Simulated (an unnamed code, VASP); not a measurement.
## One calculation of BaAlSiH, two programs

The input INCAR:

```
PREC = Accurate ; ENCUT = 520
EDIFF = 1E-6 ; ISMEAR = 0
SIGMA = 0.05 ; LREAL = False
LASPH = True ; NELM = 100
ALGO = Normal ; ISIF = 2
LWAVE = False ; LCHARG = False
NBANDS = 17
```

The input KPOINTS:

```
Automatic mesh
0
Gamma
  9 9 6
```

The input POSCAR:

```
BaAlSiH
1.0
    3.6840933923      0.0000000000      0.0000000000
   -1.8420466962      3.1905184677      0.0000000000
    0.0000000000      0.0000000000      5.2625520000
Ba Al Si H
1 1 1 1
Direct
    1.0000000000      0.0000000000      0.0004360000
    0.6666666667      0.3333333333      0.4652480000
    0.3333333333      0.6666666667      0.5423070000
    0.6666666667      0.3333333333      0.1349100000
```

Input for the unnamed code:

```yaml
crystal:
  lattice:
    - [3.6840933923, 0.0, 0.0]
    - [-1.8420466962, 3.1905184677, 0.0]
    - [0.0, 0.0, 5.262552]
  atoms:
    - { symbol: Ba, position: [1.0, 0.0, 0.000436] }
    - { symbol: Al, position: [0.6666666667, 0.3333333333, 0.465248] }
    - { symbol: Si, position: [0.3333333333, 0.6666666667, 0.542307] }
    - { symbol: H, position: [0.6666666667, 0.3333333333, 0.13491] }
basis:
  ecutwfc: 420
kpoints:
  mp_grid: { grid: [9, 9, 6] }
hamiltonian:
  xc: lda
scf:
  occupations: { method: gaussian, width: 0.05 }
output:
  forces: true
  stress: true
  eigenvalues: true
```

Change from the starting cell: strain -0.1500 x Voigt [1, 1, 0, 0, 0, 0], atoms carried along.

Alike in both runs: task single point; functional LDA; k mesh 9 × 9 × 6; occupations gaussian, width 0.05 eV; no spin polarisation.

|  | VASP | unnamed code |
| --- | --- | --- |
| version | VASP 6.6.1 | unnamed code |
| potentials or method | VASP PAW LDA potentials, release 64 (Ba_sv, Al, Si, H) | scalar-relativistic, plane waves, PAW |
| plane-wave cutoff (eV) | 520 | 420 |
| valence electrons in the cell | 18 | 18 |

VASP gave:

- gap on the k mesh at the Fermi level (eV): none
- pressure (GPa): 32.8
- largest component of the traceless stress (GPa): 23.45
- rms of the force components (eV/Å): 0.360

Problem. What did the unnamed code give for the same quantities?

Solution. gap on the k mesh at the Fermi level (eV): none; pressure (GPa): 31.1; largest component of the traceless stress (GPa): 23.06; rms of the force components (eV/Å): 0.366.

Atom by atom the forces differ by 0.022 eV/Å (rms over components). A gap of «none» marks a metal or a gap that the smearing closes.

Caveats: so large a pressure means that the cell lies far from this level's equilibrium, or that cutoff or potentials fall short (VASP). The runs have no spin-orbit coupling, so splittings on Ba are missing.
